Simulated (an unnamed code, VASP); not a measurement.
# TaC: VASP beside the unnamed code, part 2 of 2

Wanted: the spread between two codes on one cell, functional and k mesh. The cell is taken from a series of runs on this material, whose earlier steps may have relaxed, scaled, displaced or heated it; both programs get it as it stands.

VASP 6.6.1 and the unnamed code.

So far: The starting structure; the unnamed code: zone-centre phonons, PBEsol.

## 3. VASP: zone-centre phonons, PBEsol

Level of this step: PBEsol; plane waves and PAW (C, Ta_pv) (VASP).

The same cell, functional, mesh and smearing now go to VASP, with its own data sets.

Lines of VASP's logs that name or quote its potential files are left out.

File INCAR:

```
SYSTEM = TaC
PREC = Accurate
ENCUT = 600
EDIFF = 1E-08
NELM = 120
ISMEAR = 1
SIGMA = 0.2
LREAL = .FALSE.
ALGO = Normal
GGA = PS
NBANDS = 13
LASPH = .TRUE.
LORBIT = 11
LWAVE = .FALSE.
LCHARG = .FALSE.
ISIF = 2
IBRION = 8
GGA_COMPAT = .FALSE.
KPAR = 2
```

File POSCAR:

```
TaC
1.0
    0.0000000000      2.2328268416      2.1309709578
    2.2328268416      0.0000000000      2.1309709578
    2.2328268416      2.2328268416      0.0000000000
C Ta
1 1
Direct
    0.5000000000      0.5000000000      0.5000000000
    0.0000000000      0.0000000000      0.0000000000
```

File KPOINTS:

```
Automatic mesh
0
Gamma
16 16 16
0 0 0
```

PAW data sets: C and Ta_pv (PBE family, release 64).

On the command line:

```console
$ mpirun -np 2 vasp_std
```

Numbers of over 12 decimals in the logs are rounded to 6 here.

What it wrote:

```text
[banner, memory and clock lines left out]
running    2 mpi-ranks, on    1 nodes
 distrk:  each k-point on    1 cores,    2 groups
 distr:  one band on    1 cores,    1 groups

 POSCAR found type information on POSCAR C Ta
 POSCAR found :  2 types and       2 ions
|                                                                             |
|               ----> ADVICE to this user running VASP <----                  |
|                                                                             |
|     You enforced a specific xc type in the INCAR file but a different       |
|     [... a line on the potential file left out ...]
|     I HOPE YOU KNOW WHAT YOU ARE DOING!                                     |
|                                                                             |

 LDA part: xc-table for (Slater+PW92), standard interpolation
 POSCAR, INCAR and KPOINTS ok, starting setup
 FFT: planning ... GRIDC
 FFT: planning ... GRID_SOFT
 FFT: planning ... GRID
 WAVECAR not read
 entering main loop
       N       E                     dE             d eps       ncg     rms          rms(c)
DAV:   1     0.876545024818E+02    0.87655E+02   -0.86485E+03  9074   0.126E+03
DAV:   2    -0.236923444996E+02   -0.11135E+03   -0.10637E+03 10997   0.322E+02
DAV:   3    -0.266673239139E+02   -0.29750E+01   -0.29467E+01 11040   0.470E+01
DAV:   4    -0.266883968969E+02   -0.21073E-01   -0.20890E-01 10187   0.417E+00
DAV:   5    -0.266885368220E+02   -0.13993E-03   -0.13990E-03 10978   0.311E-01    0.269E+01
DAV:   6    -0.234922441133E+02    0.31963E+01   -0.82196E+00 10583   0.261E+01    0.103E+01
DAV:   7    -0.234566827513E+02    0.35561E-01   -0.39942E-01 10434   0.499E+00    0.646E+00
DAV:   8    -0.234282372813E+02    0.28445E-01   -0.90165E-02 10754   0.226E+00    0.111E+00
DAV:   9    -0.234237561757E+02    0.44811E-02   -0.12642E-02 10489   0.726E-01    0.143E-01
DAV:  10    -0.234237060063E+02    0.50169E-04   -0.69219E-04 11138   0.322E-01    0.535E-02
DAV:  11    -0.234236858215E+02    0.20185E-04   -0.54864E-05 10859   0.807E-02    0.969E-03
DAV:  12    -0.234236853814E+02    0.44010E-06   -0.35434E-06 10944   0.187E-02    0.330E-03
DAV:  13    -0.234236850891E+02    0.29235E-06   -0.21895E-07 10659   0.343E-03    0.177E-03
DAV:  14    -0.234236850983E+02   -0.92462E-08   -0.14258E-08  7711   0.127E-03
   1 F= -.23423685E+02 E0= -.23423421E+02  d E =-.791638E-03
 Linear response reoptimize wavefunctions to high precision
DAV:   1    -0.234236850926E+02    0.57439E-08   -0.11920E-09  7714   0.342E-04
DAV:   2    -0.234236850926E+02   -0.33197E-10   -0.23102E-10  4807   0.138E-04
 Linear response DOF=           4
 Linear response progress:
  Degree of freedom:   1/  4
       N       E                     dE             d eps       ncg     rms          rms(c)
RMM:   1    -0.123379805572E+00   -0.12338E+00    0.36822E-02 35877   0.211E+00
RMM:   2    -0.119548799868E+00    0.38310E-02   -0.32076E-03 27803   0.395E-01    0.151E-01
RMM:   3    -0.119862430700E+00   -0.31363E-03   -0.81501E-04 24516   0.179E-01    0.711E-02
RMM:   4    -0.120728167332E+00   -0.86574E-03   -0.44604E-04 25767   0.127E-01    0.162E-02
RMM:   5    -0.120754585862E+00   -0.26419E-04   -0.16972E-05 28975   0.318E-02    0.326E-03
RMM:   6    -0.120763445007E+00   -0.88591E-05   -0.13037E-06 28964   0.715E-03    0.108E-03
RMM:   7    -0.120755370535E+00    0.80745E-05   -0.15116E-07 29751   0.219E-03    0.217E-04
RMM:   8    -0.120757565003E+00   -0.21945E-05   -0.22476E-08 29870   0.711E-04    0.109E-04
RMM:   9    -0.120756262452E+00    0.13026E-05   -0.12577E-08 29005   0.288E-04    0.150E-05
RMM:  10    -0.120756177532E+00    0.84920E-07   -0.87164E-09 33043   0.899E-05    0.917E-06
RMM:  11    -0.120756287438E+00   -0.10991E-06   -0.28590E-09 29782   0.329E-05    0.144E-06
RMM:  12    -0.120756301194E+00   -0.13755E-07   -0.18231E-09 31155   0.114E-05    0.101E-06
RMM:  13    -0.120756299417E+00    0.17768E-08   -0.19302E-09 23502   0.481E-06    0.765E-07
 first order change of Fermi-energy   0.11342E-03
 force on displaced ion       1 direction 1 : -11.694   0.000   0.000
 Linear response progress:
  Degree of freedom:   2/  4
       N       E                     dE             d eps       ncg     rms          rms(c)
RMM:   1    -0.129006230568E+00   -0.12901E+00    0.16856E-02 19607   0.232E+00
RMM:   2    -0.122659788212E+00    0.63464E-02   -0.41151E-03 15650   0.447E-01    0.168E-01
RMM:   3    -0.122959643202E+00   -0.29985E-03   -0.10497E-03 13875   0.205E-01    0.794E-02
RMM:   4    -0.123902014087E+00   -0.94237E-03   -0.50596E-04 14643   0.137E-01    0.192E-02
RMM:   5    -0.123968898732E+00   -0.66885E-04   -0.21026E-05 16005   0.364E-02    0.373E-03
RMM:   6    -0.123984198066E+00   -0.15299E-04   -0.16745E-06 16260   0.840E-03    0.157E-03
RMM:   7    -0.123977530503E+00    0.66676E-05   -0.18169E-07 16281   0.249E-03    0.242E-04
RMM:   8    -0.123980089736E+00   -0.25592E-05   -0.18373E-08 16628   0.778E-04    0.130E-04
RMM:   9    -0.123978896934E+00    0.11928E-05    0.29942E-09 16358   0.300E-04    0.145E-05
RMM:  10    -0.123978926200E+00   -0.29266E-07   -0.20771E-08 18255   0.905E-05    0.771E-06
RMM:  11    -0.123978952316E+00   -0.26116E-07   -0.20510E-09 17509   0.285E-05    0.171E-06
RMM:  12    -0.123978962210E+00   -0.98935E-08    0.18418E-09 16068   0.112E-05    0.793E-07
 first order change of Fermi-energy   0.45010E-04
 force on displaced ion       1 direction 3 :   0.000   0.000 -20.919
 Linear response progress:
  Degree of freedom:   3/  4
       N       E                     dE             d eps       ncg     rms          rms(c)
RMM:   1    -0.142212451052E+00   -0.14221E+00    0.10685E+01 16691   0.262E+01
RMM:   2    -0.171096198632E+00   -0.28884E-01   -0.27300E-02 24759   0.159E+00    0.110E-01
RMM:   3    -0.170217237162E+00    0.87896E-03   -0.19391E-03 29952   0.336E-01    0.549E-02
RMM:   4    -0.169487125436E+00    0.73011E-03   -0.23168E-04 31925   0.118E-01    0.195E-02
RMM:   5    -0.169233011867E+00    0.25411E-03   -0.20473E-05 32399   0.275E-02    0.417E-03
RMM:   6    -0.169228070983E+00    0.49409E-05   -0.32093E-06 30898   0.960E-03    0.917E-04
RMM:   7    -0.169226677358E+00    0.13936E-05   -0.35479E-06 33381   0.310E-03    0.341E-04
RMM:   8    -0.169227191999E+00   -0.51464E-06    0.54202E-08 32392   0.126E-03    0.106E-04
RMM:   9    -0.169228351892E+00   -0.11599E-05   -0.17023E-07 31183   0.591E-04    0.299E-05
RMM:  10    -0.169228625812E+00   -0.27392E-06   -0.22942E-08 33289   0.284E-04    0.115E-05
RMM:  11    -0.169228717747E+00   -0.91935E-07   -0.12801E-08 34876   0.143E-04    0.218E-06
RMM:  12    -0.169228753894E+00   -0.36147E-07    0.89678E-09 33224   0.811E-05    0.145E-06
RMM:  13    -0.169228773217E+00   -0.19323E-07    0.11434E-09 32507   0.473E-05    0.107E-06
RMM:  14    -0.169228867627E+00   -0.94410E-07    0.75174E-09 29775   0.373E-05    0.497E-06
RMM:  15    -0.169228782465E+00    0.85161E-07    0.25578E-09 29077   0.266E-05    0.110E-06
RMM:  16    -0.169228797426E+00   -0.14960E-07    0.45279E-09 24830   0.132E-05    0.317E-07
RMM:  17    -0.169228798859E+00   -0.14335E-08    0.17027E-09 14744   0.828E-06    0.328E-07
 first order change of Fermi-energy   0.12244E-04
 force on displaced ion       2 direction 1 : -11.690   0.000   0.000
 Linear response progress:
  Degree of freedom:   4/  4
       N       E                     dE             d eps       ncg     rms          rms(c)
RMM:   1    -0.135133338860E+00   -0.13513E+00    0.11298E+01  9416   0.269E+01
RMM:   2    -0.165935118241E+00   -0.30802E-01   -0.26205E-02 13875   0.157E+00    0.145E-01
RMM:   3    -0.164802840316E+00    0.11323E-02   -0.21709E-03 16523   0.371E-01    0.717E-02
RMM:   4    -0.163937623474E+00    0.86522E-03   -0.33503E-04 17460   0.147E-01    0.220E-02
RMM:   5    -0.163715375842E+00    0.22225E-03   -0.27655E-05 17921   0.326E-02    0.599E-03
RMM:   6    -0.163681652490E+00    0.33723E-04   -0.38332E-06 17343   0.109E-02    0.112E-03
RMM:   7    -0.163675234700E+00    0.64178E-05   -0.21100E-06 18281   0.354E-03    0.348E-04
RMM:   8    -0.163676812697E+00   -0.15780E-05    0.82916E-07 18477   0.145E-03    0.105E-04
RMM:   9    -0.163678005224E+00   -0.11925E-05    0.44012E-07 17276   0.713E-04    0.285E-05
RMM:  10    -0.163678209146E+00   -0.20392E-06    0.28601E-07 18586   0.364E-04    0.172E-05
RMM:  11    -0.163678385917E+00   -0.17677E-06    0.16306E-07 19134   0.194E-04    0.303E-06
RMM:  12    -0.163678366093E+00    0.19824E-07    0.13637E-07 17955   0.112E-04    0.291E-06
RMM:  13    -0.163678340627E+00    0.25467E-07    0.44566E-08 17242   0.686E-05    0.578E-06
RMM:  14    -0.163678353044E+00   -0.12417E-07    0.45405E-08 14343   0.425E-05    0.560E-06
RMM:  15    -0.163678384874E+00   -0.31830E-07    0.18312E-08 16079   0.301E-05    0.404E-06
RMM:  16    -0.163678394759E+00   -0.98848E-08    0.12355E-08 14344   0.189E-05    0.366E-06
 first order change of Fermi-energy   0.10769E-03
 force on displaced ion       2 direction 3 :   0.000   0.000 -20.911
 Linear response finished
```

Parts of OUTCAR (step 3):

```text
ion  position               nearest neighbor table
   1  0.500  0.500  0.500-   2 2.13   2 2.13   2 2.23   2 2.23   2 2.23   2 2.23
   2  0.000  0.000  0.000-   1 2.13   1 2.13   1 2.23   1 2.23   1 2.23   1 2.23

  LATTYP: Found a body centered tetragonal cell.
 ALAT       =     3.1576940018
 C/A-ratio  =     1.3497007351

 Subroutine GETGRP returns: Found 16 space group operations
 (whereof 16 operations were pure point group operations)

The static configuration has the point symmetry D_4h.

 Found    349 irreducible k-points:

   k-points           NKPTS =    349   k-points in BZ     NKDIM =    349   number of bands    NBANDS=     13

   dimension x,y,z NGX =    28 NGY =   28 NGZ =   28
   dimension x,y,z NGXF=    56 NGYF=   56 NGZF=   56

   ENCUT  =  600.0 eV  44.10 Ry    6.64 a.u.   6.16  6.16  6.31*2*pi/ulx,y,z

   NELECT =      15.0000    total number of electrons

 k-points in reciprocal lattice and weights: Automatic mesh
   0.00000000  0.00000000  0.00000000       0.000
   0.06250000  0.00000000  0.00000000       0.002
   0.12500000  0.00000000  0.00000000       0.002
   0.18750000 -0.00000000  0.00000000       0.002
   0.25000000  0.00000000  0.00000000       0.002
   0.31250000 -0.00000000  0.00000000       0.002
   0.37500000 -0.00000000  0.00000000       0.002
   0.43750000 -0.00000000  0.00000000       0.002
   0.50000000  0.00000000  0.00000000       0.001
[...]
-0.31250000  0.18750000  0.50000000       0.001
  -0.25000000  0.25000000  0.50000000       0.000

 average (electrostatic) potential at core
       1 -46.5135       2 -34.4513

  Total        0.1118133      0.1118133      5.0835246      0.0000000     -0.0000000     -0.0000000
  in kB        8.4311456      8.4311456    383.3168381      0.0000000     -0.0000000     -0.0000000
  external PRESSURE =     133.3930431 kB  Pullay stress =       0.0000000 kB

  energy-cutoff  :      600.00
  volume of cell :       21.25
      direct lattice vectors                 reciprocal lattice vectors
     0.000000000  2.232826842  2.130970958    -0.223931382  0.223931382  0.234634826
     2.232826842  0.000000000  2.130970958     0.223931382 -0.223931382  0.234634826
     2.232826842  2.232826842  0.000000000     0.223931382  0.223931382 -0.234634826

 POSITION                                       TOTAL-FORCE (eV/Angst)
 -----------------------------------------------------------------------------------
      2.23283      2.23283      2.13097         0.000000      0.000000      0.000000
      0.00000      0.00000      0.00000         0.000000     -0.000000     -0.000000
 -----------------------------------------------------------------------------------
    total drift:                                0.000000      0.000000      0.000000

 Eigenvectors and eigenvalues of the dynamical matrix
 ----------------------------------------------------

   1 f  =   21.305026 THz   133.863425 2PiTHz  710.659164 cm-1    88.110467 meV
             X         Y         Z           dx          dy          dz
      2.232827  2.232827  2.130971     0.000000    0.000000    0.968388
      0.000000  0.000000  0.000000     0.000000    0.000000   -0.249449

   2 f  =   15.928922 THz   100.084367 2PiTHz  531.331639 cm-1    65.876698 meV
             X         Y         Z           dx          dy          dz
      2.232827  2.232827  2.130971     0.000000   -0.968387    0.000000
      0.000000  0.000000  0.000000     0.000000    0.249453    0.000000

   3 f  =   15.928922 THz   100.084367 2PiTHz  531.331639 cm-1    65.876698 meV
             X         Y         Z           dx          dy          dz
      2.232827  2.232827  2.130971    -0.968387   -0.000000    0.000000
      0.000000  0.000000  0.000000     0.249453   -0.000000    0.000000

   4 f/i=    0.000645 THz     0.004050 2PiTHz    0.021500 cm-1     0.002666 meV
             X         Y         Z           dx          dy          dz
      2.232827  2.232827  2.130971    -0.074748   -0.237991    0.000000
      0.000000  0.000000  0.000000    -0.290173   -0.923890    0.000000

   5 f/i=    0.000645 THz     0.004050 2PiTHz    0.021500 cm-1     0.002666 meV
             X         Y         Z           dx          dy          dz
      2.232827  2.232827  2.130971     0.237991   -0.074748    0.000000
      0.000000  0.000000  0.000000     0.923890   -0.290173    0.000000

   6 f/i=    0.000956 THz     0.006006 2PiTHz    0.031884 cm-1     0.003953 meV
             X         Y         Z           dx          dy          dz
      2.232827  2.232827  2.130971     0.000000    0.000000   -0.249449
      0.000000  0.000000  0.000000     0.000000    0.000000   -0.968388

 ELASTIC MODULI CONTR FROM IONIC RELAXATION (kBar)
 Direction    XX          YY          ZZ          XY          YZ          ZX
 --------------------------------------------------------------------------------
 XX           0.0000      0.0000      0.0000      0.0000      0.0000      0.0000
 YY           0.0000      0.0000      0.0000      0.0000      0.0000      0.0000
 ZZ           0.0000      0.0000      0.0000      0.0000      0.0000      0.0000
 XY           0.0000      0.0000      0.0000      0.0000      0.0000      0.0000
 YZ           0.0000      0.0000      0.0000      0.0000      0.0000      0.0000
 ZX           0.0000      0.0000      0.0000      0.0000      0.0000      0.0000
 --------------------------------------------------------------------------------
```

## 4. Side by side

Known differences besides the potentials themselves: the data sets hold 17 valence electrons in the unnamed code (on its PAW soft_1 files) and 15 in VASP; the cutoff is 420 eV in the unnamed code and 600 eV in VASP; the unnamed code makes its cores anew for this functional, VASP keeps those of its PBE data sets. Total energies have different zeros and are not compared.

Both answers:

```tsv
quantity	unnamed code	VASP	difference
optical mode 1 to 2 (cm⁻¹)	530.5	531.3	-0.16 %
optical mode 3 (cm⁻¹)	708.8	710.7	-0.26 %
```

Modes are paired by rising frequency, not by their patterns, so a pair may set unlike modes beside each other; they are those without the splitting of longitudinal modes.

## 5. What came out

| Item | Value |
| --- | --- |
| r.m.s. difference of the optical zone-centre modes, each program's sorted by frequency (zone-centre phonons, PBEsol) | 1.3 cm⁻¹ |

The r.m.s. difference of the optical zone-centre modes, each program's sorted by frequency is 1.3 cm⁻¹ (zone-centre phonons, PBEsol). The data sets hold unlike numbers of valence electrons (17 in the unnamed code and 15 in VASP), so part of the differences may come from the potentials. How closely two codes agree says nothing of how well the functional describes the real material.

[Lines on the potential files, build, host, timing and source positions are cut from VASP's logs without a mark.]

[Logs are printed without paths, hosts, clocks, repeated set-up lines and the standing remarks that a program may print on its own settings, such as how far it seeks lower states.]

[Hosts, paths, dates, database ids (printed as entryN), source tags and the programs' standing remarks are cut or masked in the printed files.]

[VASP runs that did not converge can be left out without a line of their own.]
